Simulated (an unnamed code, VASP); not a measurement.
# Zn24Sb8HN24 (H transfer from N to N) in two plane-wave programs, part 2 of 3

One calculation is typed for both programs; each brings its own data sets. How far apart do they land? Of the first pair: The structure shown is the start of the unnamed-code relaxation below; VASP solves that cell, so the two are compared at the walk's first step.

VASP 6.6.1 and the unnamed code.

So far: Set-up; the unnamed code: relaxation, PBEsol.

## (3) VASP: single point, PBEsol, start cell, pair 1

Level of this step: PBEsol, spin-polarised from a ferromagnetic start; plane waves and PAW (Zn, Sb, N, H) (VASP).

The same cell, functional and mesh now go to VASP, with its own data sets.

Lines of VASP's logs that name or quote its potential files are left out.

File INCAR:

```
SYSTEM = Zn24Sb8HN24
PREC = Accurate
ENCUT = 520
EDIFF = 1E-06
NELM = 200
ISMEAR = 0
SIGMA = 0.01
LREAL = Auto
ALGO = Normal
GGA = PS
NBANDS = 264
ISPIN = 2
MAGMOM = 0 0 0 0 0 0 0 0 0 0 0.02 0 0 0 0 0 0 0 0 0 -0 0 0 0 0.07 0 0 0 0 0 0 0 0 0.01 0 -0 0 0 0 0.03 0 0.01 0.01 0.02 0.03 0 0.02 0 0.01 0.01 0 0 0 0.04 -0 0.03 0
LORBIT = 11
LWAVE = .FALSE.
LCHARG = .FALSE.
ISIF = 2
ISYM = 0
NUPDOWN = 1
LASPH = .TRUE.
GGA_COMPAT = .FALSE.
NCORE = 2
```

File POSCAR:

```
Zn24Sb8HN24
1.0
    6.7597142595     -6.5343393903      0.0061254106
    6.7597142595      6.5343393903      0.0061254106
   -6.3963793386      0.0000000000      9.0406543823
Zn Sb N H
24 8 24 1
Direct
    0.1760309487      0.1792078575      0.4415702501
    0.3443421150      0.1208601511      0.2376984402
    0.1240572349      0.3415009450      0.2413099951
    0.1771484049      0.1795475762      0.9426376377
    0.3458728638      0.1237016674      0.7405027756
    0.1227864851      0.3424275099      0.7426011536
    0.1782150501      0.6752822831      0.4380587744
    0.3405145469      0.6191450084      0.2391503535
    0.1245233650      0.8455769740      0.2415749618
    0.1761522012      0.6773271180      0.9372507487
    0.3409662327      0.6207906940      0.7368710894
    0.1204113174      0.8441577771      0.7423555126
    0.6788515585      0.1801030538      0.4435422903
    0.8409078392      0.1202232040      0.2406763477
    0.6193539880      0.3454376986      0.2407219835
    0.6818119346      0.1798973868      0.9428167825
    0.8452330867      0.1215913048      0.7429522819
    0.6201214770      0.3433917432      0.7420340168
    0.6764598461      0.6787948947      0.4419917341
    0.8397588322      0.6201479558      0.2380594789
    0.6247382774      0.8450958245      0.2412215499
    0.6786434785      0.6801331471      0.9434669853
    0.8437491584      0.6244067101      0.7428262002
    0.6244436928      0.8435942319      0.7427456444
    0.4699043386      0.4731442989      0.5017163856
    0.4687869267      0.4723602030      0.0020838873
    0.4702427677      0.9731610894      0.5018316559
    0.4723929511      0.9722286353      0.0014045131
    0.9712821646      0.4706592546      0.4986083226
    0.9715769682      0.4691515807      0.0026969910
    0.9687287299      0.9721177489      0.4989034342
    0.9705712884      0.9721677772      0.0030851244
    0.0309079886      0.2924433785      0.3514511457
    0.2946697232      0.0261942286      0.3473628616
    0.1488460494      0.1484288688      0.0918439124
    0.0318575357      0.2957178737      0.8499979251
    0.2936657421      0.0312839010      0.8522433470
    0.1494332292      0.1528389292      0.5960650890
    0.0280859958      0.7952556668      0.3473240500
    0.2945093755      0.5312757734      0.3526161484
    0.1510696754      0.6545311278      0.0963289080
    0.0269647255      0.7931228176      0.8507882618
    0.2916127384      0.5275553345      0.8463802437
    0.1498611171      0.6532475811      0.5963533613
    0.5312279390      0.2970034966      0.3518268267
    0.7937482689      0.0323364868      0.3501874707
    0.6545479077      0.1526136180      0.0951412108
    0.5298650596      0.2962501662      0.8527398990
    0.7909281324      0.0266412318      0.8475879873
    0.6534447005      0.1489147392      0.5947163769
    0.5297520978      0.7974904100      0.3506624588
    0.7969530368      0.5313655158      0.3515041466
    0.6487158347      0.6517037419      0.0953689147
    0.5280812197      0.7906840472      0.8490840040
    0.7927930728      0.5263584884      0.8464720950
    0.6538465908      0.6520508469      0.5936879804
    0.4488206263      0.3697153076      0.3475705406
```

File KPOINTS:

```
Points of the shifted mesh
1
Reciprocal
 0.2500000000  0.2500000000  0.2500000000 1
```

The projector-augmented-wave data sets are Zn, Sb, N and H (PBE family, release 64).

Run with:

```console
$ mpirun -np 8 vasp_std
```

Numbers of over 12 decimals in the logs are rounded to 6 here.

Log:

```text
[banner, memory and clock lines left out]
running    8 mpi-ranks, on    1 nodes
[...]
|                                                                             |
|               ----> ADVICE to this user running VASP <----                  |
|                                                                             |
|     You enforced a specific xc type in the INCAR file but a different       |
|     [... a line on the potential file left out ...]
|     I HOPE YOU KNOW WHAT YOU ARE DOING!                                     |
|                                                                             |

 LDA part: xc-table for (Slater+PW92), standard interpolation
 POSCAR, INCAR and KPOINTS ok, starting setup
[...]
entering main loop
       N       E                     dE             d eps       ncg     rms          rms(c)
DAV:   1     0.523147278580E+04    0.52315E+04   -0.18974E+05  1056   0.217E+03
DAV:   2     0.928571444694E+03   -0.43029E+04   -0.41516E+04  1056   0.579E+02
DAV:   3    -0.156932208689E+03   -0.10855E+04   -0.10104E+04  1112   0.238E+02
DAV:   4    -0.323196157852E+03   -0.16626E+03   -0.16253E+03  1200   0.930E+01
[...]
DAV:  18    -0.276439805051E+03    0.15375E-05   -0.64693E-06  1168   0.176E-02    0.111E-02
DAV:  19    -0.276439803555E+03    0.14953E-05   -0.95362E-06  1104   0.138E-02    0.310E-03
DAV:  20    -0.276439803720E+03   -0.16452E-06   -0.32540E-06   704   0.583E-03
   1 F= -.27643980E+03 E0= -.27643980E+03  d E =-.283086E-14  mag=     1.0000
```

OUTCAR, selected parts (step 3):

```text
  Total       12.9097984     10.8963910     20.8930033     -0.0118390      4.7158627     -2.2333838
  in kB       25.8816408     21.8451497     41.8864177     -0.0237350      9.4543897     -4.4775011
  external PRESSURE =      29.8710694 kB  Pullay stress =       0.0000000 kB

 POSITION                                       TOTAL-FORCE (eV/Angst)
 -----------------------------------------------------------------------------------
     -0.42314      0.02076      3.99426         0.043124     -0.614983      0.024259
      1.62422     -1.46031      2.15180        -1.207432     -0.317392     -0.532120
      1.60353      1.42085      2.18445        -0.317085      0.106919     -0.091719
     -3.61830      0.01568      8.52425         0.270520     -0.122568     -0.363961
     -1.56235     -1.45174      6.69751        -0.345826      0.074424      0.015926
     -1.60524      1.43521      6.71645         0.293396      0.070682     -0.207357
      2.96741      3.24801      3.96557        -0.166517      1.006308      0.389188
      4.95733      1.82067      2.16795         0.690273      0.160569     -0.003882
      5.01240      4.71161      2.18994        -0.241999      0.038025     -0.106373
     -0.22573      3.27485      8.47859        -0.172736     -0.199094      0.207382
      1.78790      1.82847      6.66769        -0.021866     -0.099705      0.226306
      1.77182      4.72921      6.71729         0.153924      0.049293      0.041008
      2.96922     -3.25899      4.01517        -0.230318     -0.830270      0.433715
      4.95751     -4.70920      2.18176         0.548298     -0.048378     -0.082245
[...]
-----------------------------------------------------------------------------------
    total drift:                               -0.011975      0.022295     -0.001721

  FREE ENERGIE OF THE ION-ELECTRON SYSTEM (eV)
  ---------------------------------------------------
  free  energy   TOTEN  =      -276.4398037197 eV

  energy  without entropy=     -276.4398037197  energy(sigma->0) =     -276.43980372

 magnetization (x)
# of ion       s       p       d       tot
------------------------------------------
    1        0.003   0.001   0.001   0.005
    2        0.006   0.002   0.002   0.010
    3        0.002   0.001   0.003   0.007
    4        0.001   0.001   0.002   0.005
    5        0.001   0.005   0.000   0.006
    6        0.000   0.004   0.001   0.005
    7        0.011   0.005   0.001   0.017
    8        0.001   0.001   0.003   0.005
    9        0.001   0.001   0.002   0.004
   10        0.001   0.003   0.002   0.007
   11        0.005   0.013  -0.000   0.018
   12        0.002   0.007  -0.000   0.009
   13        0.009   0.005   0.001   0.015
[...]
--------------------------------------------------
tot          0.190   0.278   0.046   0.514

[... 3 further parts left out ...]
[key lines of the parts left out:]
E-fermi :   3.4610
```

The run ends at a pressure of 2.99 GPa, with forces up to 11 eV/Å.

## (4) Side by side

Known differences besides the potentials themselves: VASP starts from the moments at which the unnamed code ended; fixed occupations in the unnamed code, narrow Gaussian smearing in VASP; the data sets hold 529 valence electrons in the unnamed code (on its default PAW (the set named soft_2) files) and 449 in VASP; the cutoff is 420 eV in the unnamed code and 520 eV in VASP (PREC = Accurate, projectors in real space); the unnamed code makes its cores anew for this functional, VASP keeps those of its PBE data sets. Total energies have different zeros and are not compared.

Forces on 7 of the 57 atoms, those with the largest forces and the largest differences (eV/Å; atoms numbered as in POSCAR):

| atom | unnamed code x, y, z | VASP x, y, z |
| --- | --- | --- |
| Zn2 | -1.198, -0.284, -0.506 | -1.207, -0.317, -0.532 |
| Zn15 | 1.287, -0.641, -0.699 | 1.312, -0.629, -0.725 |
| Sb25 | -1.209, 4.117, 9.949 | -1.376, 4.291, 10.523 |
| Sb32 | -0.794, -0.032, -0.620 | -0.942, -0.026, -0.576 |
| N35 | 0.864, -0.048, 0.832 | 0.949, -0.047, 0.859 |
| N45 | 0.172, -2.247, -1.226 | 0.198, -2.277, -1.303 |
| H57 | 0.870, -0.915, -7.531 | 0.901, -1.085, -7.914 |

The forces differ by 67 meV/Å r.m.s., which is 5.9 % of the r.m.s. force of 1.150 eV/Å (both taken over all components). Moments aren't recorded for both runs of this pair, so they may hold unlike magnetic states.

## (5) the unnamed code: relaxation, PBEsol

This run makes the geometry at which the two programs are then compared.

The structure compared here is the end of the unnamed-code relaxation.

This is the run of step 2 again, met here at its other cell.

## (6) VASP: single point, PBEsol, relaxed atoms in a fixed cell, pair 2

The same cell, functional and mesh now go to VASP, with its own data sets.

INCAR is that of step 3.

File POSCAR:

```
Zn24Sb8HN24
1.0
    6.7597142600     -6.5343393900      0.0061254100
    6.7597142600      6.5343393900      0.0061254100
   -6.3963793400      0.0000000000      9.0406543800
Zn Sb N H
24 8 24 1
Direct
    0.1804771046      0.1791354884      0.4413176715
    0.3367585131      0.1025145845      0.2272218593
    0.1255109336      0.3414458148      0.2462311126
    0.1796447589      0.1811907198      0.9424494310
    0.3414755462      0.1228411960      0.7410300071
    0.1231539065      0.3462217032      0.7428617048
    0.1719862523      0.6828599158      0.4437831871
    0.3403396021      0.6246810321      0.2499278661
    0.1196944518      0.8422475699      0.2430059563
    0.1791879618      0.6810968557      0.9469742215
    0.3415896730      0.6249067260      0.7429271626
    0.1225888409      0.8472807260      0.7476435474
    0.6708455597      0.1839692716      0.4339371449
    0.8474318016      0.1162757406      0.2389525883
    0.6380176184      0.3370496558      0.2204806884
    0.6796158149      0.1784825117      0.9299454252
    0.8459695932      0.1203071769      0.7321893236
    0.6241519283      0.3415894220      0.7393128813
    0.6694277222      0.6695507753      0.4420954887
    0.8401341509      0.6272501206      0.2446913277
    0.6205645816      0.8436208346      0.2429878214
    0.6790228815      0.6810425368      0.9423143261
    0.8430418464      0.6229558084      0.7440623653
    0.6230877031      0.8501889764      0.7446898470
    0.4547346546      0.4971818309      0.5403748131
    0.4713636413      0.4714141643      0.0010915485
    0.4724443223      0.9736081929      0.5022309827
    0.4756155788      0.9737376569      0.0029185879
    0.9684425916      0.4720448632      0.5043857358
    0.9694785088      0.4688857714      0.0026551008
    0.9680509668      0.9769335869      0.5038223535
    0.9666523633      0.9737687113      0.0001654116
    0.0289737703      0.2961298227      0.3547989282
    0.2925113559      0.0261067237      0.3485634380
    0.1501203587      0.1542516923      0.0950088250
    0.0294374564      0.2960341239      0.8513370137
    0.2957071804      0.0315404214      0.8530029352
    0.1526195282      0.1559210867      0.5959754081
    0.0252167249      0.7981258841      0.3533436705
    0.2936639430      0.5312384312      0.3614080848
    0.1528226331      0.6515267287      0.0999041231
    0.0286075226      0.7947962053      0.8548465687
    0.2934888232      0.5328204947      0.8542762691
    0.1465501951      0.6577994681      0.5986729454
    0.5232884043      0.2575828944      0.2980407458
    0.7915244586      0.0303572076      0.3496170862
    0.6655108595      0.1416536028      0.0831686995
    0.5263770236      0.2953156689      0.8465397864
    0.7964869453      0.0285629454      0.8423691422
    0.6532370965      0.1552893283      0.5898384730
    0.5285650156      0.7921888782      0.3530885092
    0.7928681064      0.5312124763      0.3531931058
    0.6522699800      0.6547777825      0.0960684431
    0.5306329685      0.7976555174      0.8524477801
    0.7939329737      0.5291507889      0.8529467357
    0.6473980314      0.6512699035      0.6015520823
    0.4704752346      0.3547691001      0.3315863463
```

KPOINTS is that of step 3.

Run with:

```console
$ mpirun -np 8 vasp_std
```

Log:

```text
[banner, memory and clock lines left out]
running    8 mpi-ranks, on    1 nodes
[...]
[... a notice as in an earlier step ...]

 LDA part: xc-table for (Slater+PW92), standard interpolation
 POSCAR, INCAR and KPOINTS ok, starting setup
[...]
entering main loop
       N       E                     dE             d eps       ncg     rms          rms(c)
DAV:   1     0.521664333977E+04    0.52166E+04   -0.18999E+05  1056   0.217E+03
DAV:   2     0.921547146849E+03   -0.42951E+04   -0.41383E+04  1056   0.580E+02
DAV:   3    -0.165296374593E+03   -0.10868E+04   -0.10181E+04  1128   0.238E+02
DAV:   4    -0.327028326850E+03   -0.16173E+03   -0.15824E+03  1192   0.922E+01
[...]
DAV:  17    -0.279736071476E+03    0.14997E-05   -0.19288E-05  1256   0.197E-02    0.136E-02
DAV:  18    -0.279736070249E+03    0.12266E-05   -0.38195E-06   936   0.133E-02    0.833E-03
DAV:  19    -0.279736069438E+03    0.81154E-06   -0.27505E-06   744   0.879E-03
   1 F= -.27973607E+03 E0= -.27973607E+03  d E =-.292796E-33  mag=     1.0000
```

OUTCAR, selected parts (step 6):

```text
  Total        4.6572322      9.5602814     10.3760603     -1.0558006      4.4861469      0.1208389
  in kB        9.3368469     19.1665093     20.8019876     -2.1166753      8.9938540      0.2422585
  external PRESSURE =      16.4351146 kB  Pullay stress =       0.0000000 kB

 POSITION                                       TOTAL-FORCE (eV/Angst)
 -----------------------------------------------------------------------------------
     -0.39196     -0.00877      3.99200         0.017310     -0.001500      0.011805
      1.51596     -1.53063      2.05693         0.001184     -0.025250     -0.014301
      1.58151      1.41099      2.22895         0.006265      0.018551     -0.010391
     -3.58912      0.01010      8.52257         0.015874      0.002023      0.013551
     -1.60126     -1.42863      6.70224         0.004185     -0.021264     -0.014589
     -1.57878      1.45760      6.71883         0.003239      0.020471     -0.013086
      2.93991      3.33822      4.01733         0.018714     -0.005149      0.005639
      4.92463      1.85798      2.26542         0.000175     -0.019712     -0.012162
      4.94809      4.72141      2.20283         0.001422      0.022026     -0.015363
     -0.24193      3.27964      8.56654         0.016982      0.000883      0.014022
      1.78120      1.85129      6.72247        -0.000621     -0.013883     -0.012256
      1.77383      4.73538      6.76513         0.004532      0.022886     -0.011250
      3.00268     -3.18141      3.92831         0.023351     -0.000230      0.005952
      4.98596     -4.77762      2.16619         0.004410     -0.022389     -0.009572
[...]
-----------------------------------------------------------------------------------
    total drift:                                0.010256      0.007208      0.008248

  FREE ENERGIE OF THE ION-ELECTRON SYSTEM (eV)
  ---------------------------------------------------
  free  energy   TOTEN  =      -279.7360694378 eV

  energy  without entropy=     -279.7360694378  energy(sigma->0) =     -279.73606944

 magnetization (x)
# of ion       s       p       d       tot
------------------------------------------
    1       -0.000   0.000   0.001   0.001
    2       -0.001   0.000   0.000  -0.000
    3       -0.000   0.001   0.002   0.002
    4        0.000  -0.000   0.000   0.000
    5        0.000   0.001   0.000   0.001
    6       -0.000  -0.000   0.001   0.001
    7        0.003   0.004   0.002   0.009
    8        0.000   0.002   0.001   0.003
    9        0.001   0.001   0.001   0.002
   10        0.001   0.001   0.003   0.005
   11        0.008   0.032   0.014   0.055
   12        0.002   0.004   0.001   0.007
   13       -0.001  -0.000   0.002   0.000
[...]
--------------------------------------------------
tot          0.052   0.501   0.048   0.601

[... 1 part as in an earlier step ...]

[... 2 further parts left out ...]
[key lines of the parts left out:]
E-fermi :   3.4720
```

The run ends at a pressure of 1.64 GPa, with forces up to 0.14 eV/Å.

## (7) Differences

What differs besides the data sets and the points named for the pairs above, as far as they apply: the data sets hold 529 valence electrons in the unnamed code (on its default PAW (the set named soft_2) files) and 449 in VASP; site moments are counted in spheres of each program's own size. Total energies have different zeros and are not compared.

Both answers:

| quantity | unnamed code | VASP | difference |
| --- | --- | --- | --- |
| total moment, fixed by the input (μB) | 1.00 | 1.00 | 0.00 |
| moment on Sb25 (μB) | 0.07 | 0.22 | -0.15 |
| moment on N45 (μB) | 0.03 | 0.07 | -0.04 |
| moment on Zn11 (μB) | 0.02 | 0.06 | -0.03 |

Forces on 7 of the 57 atoms, those with the largest forces and the largest differences (eV/Å; atoms numbered as in POSCAR):

| atom | unnamed code x, y, z | VASP x, y, z |
| --- | --- | --- |
| Sb26 | -0.004, 0.000, 0.001 | -0.106, -0.006, 0.080 |
| Sb27 | 0.000, -0.002, 0.002 | -0.095, 0.000, 0.089 |
| Sb28 | -0.001, 0.003, 0.002 | -0.092, 0.022, 0.099 |
| Sb29 | -0.001, -0.001, 0.001 | -0.105, -0.002, 0.076 |
| Sb30 | 0.000, 0.000, 0.000 | -0.100, 0.002, 0.076 |
| Sb31 | 0.000, 0.001, 0.001 | -0.105, 0.002, 0.079 |
| Sb32 | 0.000, 0.003, -0.001 | -0.105, 0.017, 0.073 |

The forces differ by 32 meV/Å r.m.s., where the r.m.s. force is 0.002 eV/Å in the unnamed code and 0.033 eV/Å in VASP: the atoms lie near their places of rest in the unnamed code, so a percentage would say little (all taken over all components). The two runs ended with unlike total or site moments, perhaps in different magnetic states; the other differences may follow from that, so they don't measure the programs' precision.

[end of part 2 of 3]

[Lines on the potential files, build, host, timing and source positions are cut from VASP's logs without a mark.]

[Logs are printed without paths, hosts, clocks, repeated set-up lines and the standing remarks that a program may print on its own settings, such as how far it seeks lower states.]

[Hosts, paths, dates, database ids (printed as entryN), source tags and the programs' standing remarks are cut or masked in the printed files.]

[VASP runs that did not converge can be left out without a line of their own.]
